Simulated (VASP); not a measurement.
# Te2Au (P-3m1) in VASP: further runs

Runs on Te2Au. Level: r2SCAN. Tasks: single point.

Everything below comes from runs of VASP 6.6.1. Logs are shortened: lines on timing, memory, paths and dates and some standing lists are left out, and cuts for length are marked.

### Step 1. The cell of the first run

It takes space group P-3m1 (No. 164, trigonal). Conventional cell: a = 4.078 Å, b = 4.078 Å, c = 5.000 Å, α = 90.00°, β = 90.00°, γ = 120.00°. Within 3.8 Å of Te (site symmetry 3m) lie 3 Au at 2.77 Å and 6 Te at 3.13 to 3.76 Å. Within 3.7 Å of Au (site symmetry -3m) lie 6 Te at 2.77 Å.

### Step 2. Single point, r2SCAN

POSCAR reads:

```
Te2Au
1.0
    4.0780000000      0.0000000000      0.0000000000
   -2.0390000000      3.5316515966      0.0000000000
    0.0000000000      0.0000000000      5.0000000000
Te Au
2 1
Direct
    0.6666666667      0.3333333333      0.2932000000
    0.3333333333      0.6666666667      0.7068000000
    0.0000000000      0.0000000000      0.0000000000
```

INCAR.step1 reads:

```
SYSTEM = Te2Au
  PREC = Accurate
  ENCUT = 520
  ISMEAR = 0
  SIGMA = 0.1
  LREAL = .FALSE.
  LASPH = .TRUE.
  NELM = 60
  NBANDS = 18
  GGA = PE
  ALGO = Normal
  EDIFF = 1E-4
  LWAVE = .TRUE.
  LCHARG = .FALSE.
```

INCAR.step2 reads:

```
SYSTEM = Te2Au
  PREC = Accurate
  ENCUT = 520
  EDIFF = 1E-6
  ISMEAR = 0
  SIGMA = 0.1
  LREAL = .FALSE.
  LASPH = .TRUE.
  NELM = 60
  ALGO = Normal
  ISIF = 2
  LWAVE = .FALSE.
  LCHARG = .FALSE.
  METAGGA = R2SCAN
  LMIXTAU = .TRUE.
  NBANDS = 18
  ISTART = 1
```

KPOINTS reads:

```
regular mesh
0
G
  12 12 8
  0 0 0
```

Potentials or basis: VASP PAW PBE potentials, release 64 (Te, Au).

Run with:

```sh
$ cat potpaw_PBE.64/Te/POTCAR potpaw_PBE.64/Au/POTCAR > POTCAR
$ cp INCAR.step1 INCAR
$ mpirun -np 1 vasp_std > vasp.out
$ cp INCAR.step2 INCAR
$ mpirun -np 1 vasp_std > vasp.out
```

OUTCAR:

```text
SYSTEM = Te2Au
   PREC = Accurate
   ENCUT = 520
   EDIFF = 1E-6
   ISMEAR = 0
   LREAL = .FALSE.
   LASPH = .TRUE.
   NELM = 60
   ISIF = 2
   METAGGA = R2SCAN
   ISTART = 1

 ion  position               nearest neighbor table
   1  0.667  0.333  0.293-   3 2.77   3 2.77   3 2.77   2 3.13   2 3.13   2 3.13
   2  0.333  0.667  0.707-   3 2.77   3 2.77   3 2.77   1 3.13   1 3.13   1 3.13
   3  0.000  0.000  0.000-   1 2.77   2 2.77   2 2.77   1 2.77   1 2.77   2 2.77

  LATTYP: Found a hexagonal cell.
 ALAT       =     4.0780000000
 C/A-ratio  =     1.2260912212

  Lattice vectors:

 A1 = (   4.0780000000,   0.0000000000,   0.0000000000)
 A2 = (  -2.0390000000,   3.5316515966,   0.0000000000)
 A3 = (   0.0000000000,   0.0000000000,   5.0000000000)

Analysis of symmetry for initial positions (statically):
=====================================================================
 Subroutine PRICEL returns:
 Original cell was already a primitive cell.

 Routine SETGRP: Setting up the symmetry group for a
 hexagonal supercell.

 Subroutine GETGRP returns: Found 12 space group operations
 (whereof 12 operations were pure point group operations)
 out of a pool of 24 trial point group operations.

The static configuration has the point symmetry D_3d.

Analysis of symmetry for dynamics (positions and initial velocities):
=====================================================================
 Subroutine PRICEL returns:
 Original cell was already a primitive cell.

 Routine SETGRP: Setting up the symmetry group for a
 hexagonal supercell.

 Subroutine GETGRP returns: Found 12 space group operations
 (whereof 12 operations were pure point group operations)
 out of a pool of 24 trial point group operations.

The dynamic configuration has the point symmetry D_3d.

 Subroutine INISYM returns: Found 12 space group operations
 (whereof 12 operations are pure point group operations),
 and found     1 'primitive' translations

----------------------------------------------------------------------------------------

                                     Primitive cell

  volume of cell :      72.0104

  direct lattice vectors                    reciprocal lattice vectors
     4.078000000  0.000000000  0.000000000     0.245218244  0.141576819  0.000000000
    -2.039000000  3.531651597  0.000000000     0.000000000  0.283153639  0.000000000
     0.000000000  0.000000000  5.000000000     0.000000000  0.000000000  0.200000000

  length of vectors
     4.078000000  4.078000000  5.000000000     0.283153639  0.283153639  0.200000000

  position of ions in fractional coordinates (direct lattice)
     0.666666667  0.333333333  0.293200000
     0.333333333  0.666666667  0.706800000
     0.000000000  0.000000000  0.000000000

  ion indices of the primitive-cell ions
   primitive index   ion index
                 1           1
                 2           2
                 3           3

----------------------------------------------------------------------------------------

 KPOINTS: regular mesh

Automatic generation of k-mesh.
 Grid dimensions read from file:
 generate k-points for:   12   12    8

 Generating k-lattice:

  Cartesian coordinates                     Fractional coordinates (reciprocal lattice)
     0.020434854  0.011798068  0.000000000     0.083333333  0.000000000  0.000000000
     0.000000000  0.023596137  0.000000000     0.000000000  0.083333333  0.000000000
     0.000000000  0.000000000  0.025000000     0.000000000  0.000000000  0.125000000

  Length of vectors
     0.023596137  0.023596137  0.025000000

  Shift w.r.t. Gamma in fractional coordinates (k-lattice)
     0.000000000  0.000000000  0.000000000

 Subroutine IBZKPT returns following result:
 ===========================================

 Found    131 irreducible k-points:

 Following reciprocal coordinates:
            Coordinates               Weight
  0.000000  0.000000  0.000000      1.000000
  0.083333 -0.000000  0.000000      6.000000
  0.166667  0.000000  0.000000      6.000000
  0.250000  0.000000  0.000000      6.000000
  0.333333 -0.000000  0.000000      6.000000
  0.416667 -0.000000  0.000000      6.000000
[... 16 lines left out ...]
  0.166667  0.000000  0.125000      6.000000
  0.000000  0.166667  0.125000      6.000000
 [... further k-points ...]
   k-points           NKPTS =    131   k-points in BZ     NKDIM =    131   number of bands    NBANDS=     18
   number of dos      NEDOS =    301   number of ions     NIONS =      3
   total plane-waves  NPLWV =  36000
   dimension x,y,z NGX =    30 NGY =   30 NGZ =   40
   dimension x,y,z NGXF=    60 NGYF=   60 NGZF=   80
   ions per type =               2   1
   NGX,Y,Z   is equivalent  to a cutoff of  12.23, 12.23, 13.30 a.u.
   NGXF,Y,Z  is equivalent  to a cutoff of  24.46, 24.46, 26.60 a.u.
 SYSTEM =  Te2Au
   PREC   = accura    normal or accurate (medium, high low for compatibility)
   ISTART =      1    job   : 0-new  1-cont  2-samecut
   ICHARG =      0    charge: 1-file 2-atom 10-const
   ISPIN  =      1    spin polarized calculation?
   LNONCOLLINEAR =      F non collinear calculations
   LSORBIT =      F    spin-orbit coupling
   LASPH  =      T    aspherical Exc in radial PAW
   ENCUT  =  520.0 eV  38.22 Ry    6.18 a.u.   7.58  7.58  9.30*2*pi/ulx,y,z
   NELM   =     60;   NELMIN=  2; NELMDL=  0     # of ELM steps
   EDIFF  = 0.1E-05   stopping-criterion for ELM
   LREAL  =      F    real-space projection
   EDIFFG = 0.1E-04   stopping-criterion for IOM
   NSW    =      0    number of steps for IOM
   IBRION =     -1    ionic relax: 0-MD 1-quasi-New 2-CG
   NFREE  =      0    steps in history (QN), initial steepest desc. (CG)
   ISIF   =      2    stress and relaxation
   ISYM   =      2    0-nonsym 1-usesym 2-fastsym
   POTIM  = 0.5000    time-step for ionic-motion
   TEBEG  =    0.0;   TEEND  =   0.0 temperature during run
   PSTRESS=    0.0 pullay stress
   NELECT =      23.0000    total number of electrons
   NUPDOWN=      -1.0000    fix difference up-down
   EMIN   =  10.00;   EMAX   =-10.00  energy-range for DOS
   EFERMI =   0.00;   METHOD = LEGACY
   ISMEAR =     0;   SIGMA  =   0.10  broadening in eV -4-tet -1-fermi 0-gaus
   EFERMI_NEDOS =   21; number of points for ismear=-14 and -15
   IALGO  =     38    algorithm
   IMIX   =      4    mixing-type and parameters
     AMIX     =   0.40;   BMIX     =  1.00
     AMIX_MAG =   1.60;   BMIX_MAG =  1.00
  volume/ion in A,a.u.               =      24.00       161.98
  Fermi-wavevector in a.u.,A,eV,Ry     =   1.119058  2.114712 17.038437  1.252290
  Thomas-Fermi vector in A             =   2.255694
   LORBIT       =      0    0 simple, 1 ext, 2 COOP (PROOUT), +10 PAW based schemes
   METAGGA = R2SCAN    functional components
   LHFCALC =     F    Hartree Fock is set to
   AEXX    =    0.0000 exact exchange contribution
   IVDW    =     0    specifies the selected vdW correction
   LEPSILON=     F    determine dielectric tensor
   LRPA    =     F    only Hartree local field effects (RPA)
 non-spin polarized calculation
 Gauss-broadening in eV      SIGMA  =   0.10
  energy-cutoff  :      520.00
  volume of cell :       72.01
 maximum number of plane-waves:      1986
   NGX = 15   NGY = 15   NGZ = 19

 number of electron      22.9999999 magnetization

 Free energy of the ion-electron system (eV)
  ---------------------------------------------------
  ext. energy  EPLUGINS =         0.00000000
  ---------------------------------------------------
  free energy    TOTEN  =      -101.45852249 eV

  energy without entropy =     -101.45331862  energy(sigma->0) =     -101.45592055

 E-fermi :   8.7902     XC(G=0): -11.3060

 val. band max:        8.7750767640   @ k =   0.2500   0.2500   0.0000
 cond. band min:       8.7972532908   @ k =   0.1667   0.1667   0.5000
 fundamental gap:      0.0221765267
 Fermi energy:         8.7902065386

 k-point     1 :       0.0000    0.0000    0.0000
  band No.  band energies     occupation
      1      -5.9551      2.00000
      2      -1.7016      2.00000
      3       1.5057      2.00000
      4       2.2990      2.00000
      5       2.2990      2.00000
      6       3.6212      2.00000
[... 10 lines left out ...]
     17      15.0388      0.00000
     18      18.2366      0.00000

 k-point     2 :       0.0833   -0.0000    0.0000
  band No.  band energies     occupation
      1      -5.8789      2.00000
      2      -1.7732      2.00000
      3       1.5916      2.00000
      4       2.3321      2.00000
      5       2.4059      2.00000
      6       3.5958      2.00000
[... 10 lines left out ...]
     17      15.1203      0.00000
     18      17.2211      0.00000

 k-point     3 :       0.1667    0.0000    0.0000
  band No.  band energies     occupation
      1      -5.6542      2.00000
      2      -1.9678      2.00000
      3       1.8370      2.00000
      4       2.4251      2.00000
      5       2.6867      2.00000
      6       3.5072      2.00000
[... 10 lines left out ...]
     17      15.2688      0.00000
     18      16.3309      0.00000

 k-point     4 :       0.2500    0.0000    0.0000
  band No.  band energies     occupation
      1      -5.2943      2.00000
      2      -2.2492      2.00000
      3       2.2086      2.00000
      4       2.5552      2.00000
      5       2.8952      2.00000
      6       3.3517      2.00000
[... 375 lines left out ...]
      4       2.3781      2.00000
      5       2.4686      2.00000
      6       3.5896      2.00000
[... 10 lines left out ...]
     17      15.1089      0.00000
     18      16.4697      0.00000

 k-point    23 :       0.1667    0.0000    0.1250
  band No.  band energies     occupation
      1      -5.5756      2.00000
      2      -2.1895      2.00000
      3       1.8128      2.00000
      4       2.3764      2.00000
      5       2.9171      2.00000
      6       3.4047      2.00000
[... 10 lines left out ...]
     17      16.0825      0.00000
     18      16.3394      0.00000

 k-point    24 :       0.0000    0.1667    0.1250
  band No.  band energies     occupation
      1      -5.5682      2.00000
      2      -2.2485      2.00000
      3       1.9579      2.00000
      4       2.4958      2.00000
      5       2.7835      2.00000
      6       3.5397      2.00000
[... 10 lines left out ...]
     17      15.1799      0.00000
     18      15.4009      0.00000

 [... further k-points ...]
[... 5 lines left out ...]
  --------------------------------------------------------------------------------------
  -------------------------------------------------------------------------------------
  Total        3.6488974      3.6488974      3.6004262      0.0000000      0.0000000      0.0000000
  in kB       81.1852554     81.1852554     80.1068057      0.0000000      0.0000000      0.0000000
  external PRESSURE =      80.8257722 kB  Pullay stress =       0.0000000 kB

 VOLUME and BASIS-vectors are now :
 -----------------------------------------------------------------------------
  energy-cutoff  :      520.00
  volume of cell :       72.01
      direct lattice vectors                 reciprocal lattice vectors
     4.078000000  0.000000000  0.000000000     0.245218244  0.141576819  0.000000000
    -2.039000000  3.531651597  0.000000000     0.000000000  0.283153639  0.000000000
     0.000000000  0.000000000  5.000000000     0.000000000  0.000000000  0.200000000

 POSITION                                       TOTAL-FORCE (eV/Angst)
 -----------------------------------------------------------------------------------
      2.03900      1.17722      1.46600         0.000000     -0.000000      0.023647
     -0.00000      2.35443      3.53400        -0.000000      0.000000     -0.023647
      0.00000      0.00000      0.00000        -0.000000      0.000000      0.000000
 -----------------------------------------------------------------------------------
    total drift:                                0.000000     -0.000000      0.000000

  FREE ENERGIE OF THE ION-ELECTRON SYSTEM (eV)
  ---------------------------------------------------
  free  energy   TOTEN  =      -101.4585224860 eV

  energy  without entropy=     -101.4533186237  energy(sigma->0) =     -101.45592055
```

Run time: 4.2 min. Hardware: 1 thread of Intel Xeon 6975P-C (Granite Rapids), shared host; peak memory 0.31 GiB.

What came out:

```
Free energy            : -101.4585 eV
Pressure               : 8.1 GPa
Largest force          : 0.024 eV/Å
Band gap on the k mesh : zero (an odd number of electrons rules out a gap without spin polarisation)
```

Forces in eV/Å, atoms in the order of the input:
```
Te   0.000  0.000  0.024
Te   0.000  0.000 -0.024
Au   0.000  0.000  0.000
```

Caveat: the cell stands under pressure; the PAW data sets were made with another functional, which shifts forces and pressure a little; spin-orbit coupling is left out, which moves the levels of the heavy elements; an odd number of electrons without spin polarisation forces a metal; a magnetic or distorted state may lie lower.

### Step 3. Single point, r2SCAN

POSCAR reads:

```
Te2Au
1.0
    4.0780000000      0.0000000000      0.0000000000
   -2.0390000000      3.5316515966      0.0000000000
    0.0000000000      0.0000000000      5.0000000000
Te Au
2 1
Direct
    0.6666666667      0.3333333333      0.2935667362
    0.3333333333      0.6666666667      0.7064332638
    0.0000000000      0.0000000000      0.0000000000
```

INCAR.step1 reads:

```
PREC = Accurate
ENCUT = 520
ISMEAR = 0
SIGMA = 0.1
LREAL = F
LASPH = T
NELM = 60
NBANDS = 18
GGA = PE
ALGO = Normal
EDIFF = 1E-4
LWAVE = T
LCHARG = F
```

INCAR.step2 reads:

```
PREC = Accurate
ENCUT = 520
EDIFF = 1E-6
ISMEAR = 0
SIGMA = 0.1
LREAL = F
LASPH = T
NELM = 60
ALGO = Normal
ISIF = 2
LWAVE = F
LCHARG = F
METAGGA = R2SCAN
LMIXTAU = T
NBANDS = 18
ISTART = 1
```

KPOINTS reads:

```
Automatic mesh
0
Gamma
  12 12 8
```

Potentials or basis: VASP PAW PBE potentials, release 64 (Te, Au).

Run with:

```sh
$ cat potpaw_PBE.64/Te/POTCAR potpaw_PBE.64/Au/POTCAR > POTCAR
$ cp INCAR.step1 INCAR
$ mpirun -np 1 vasp_std > vasp.out
$ cp INCAR.step2 INCAR
$ mpirun -np 1 vasp_std > vasp.out
```

Wall time 4 min (1 thread of Intel Xeon 6975P-C (Granite Rapids), shared host); peak memory 0.31 GiB.

Results (log left out):

| Quantity | Value |
| --- | --- |
| Free energy | -101.4586 eV |
| Pressure | 8.1 GPa |
| Band gap on the k mesh | zero (an odd number of electrons rules out a gap without spin polarisation) |

Stress tensor (GPa, compression positive):
```
8.08 0.00 0.00
0.00 8.08 0.00
0.00 0.00 7.99
```

Levels at points of the mesh, in eV from the Fermi level:
```
           k point  band 9  band 10  band 11  band 12  band 13  band 14
(0.00, 0.00, 0.00)   -0.55    -0.55    -0.52    -0.52     1.14     3.58
(0.50, 0.00, 0.00)   -4.02    -3.92    -2.84    -1.13     2.29     4.05
(0.00, 0.00, 0.50)   -1.95    -1.95    -1.88     1.57     1.57     4.50
(0.50, 0.00, 0.50)   -4.64    -1.87    -1.23    -0.74     0.59     4.63
```

Caveat: the cell stands under pressure; the PAW data sets were made with another functional, which shifts forces and pressure a little; spin-orbit coupling is left out, which moves the levels of the heavy elements; an odd number of electrons without spin polarisation forces a metal; a magnetic or distorted state may lie lower.

The gap in the log of VASP goes by the Fermi energy; the results here count the filled bands.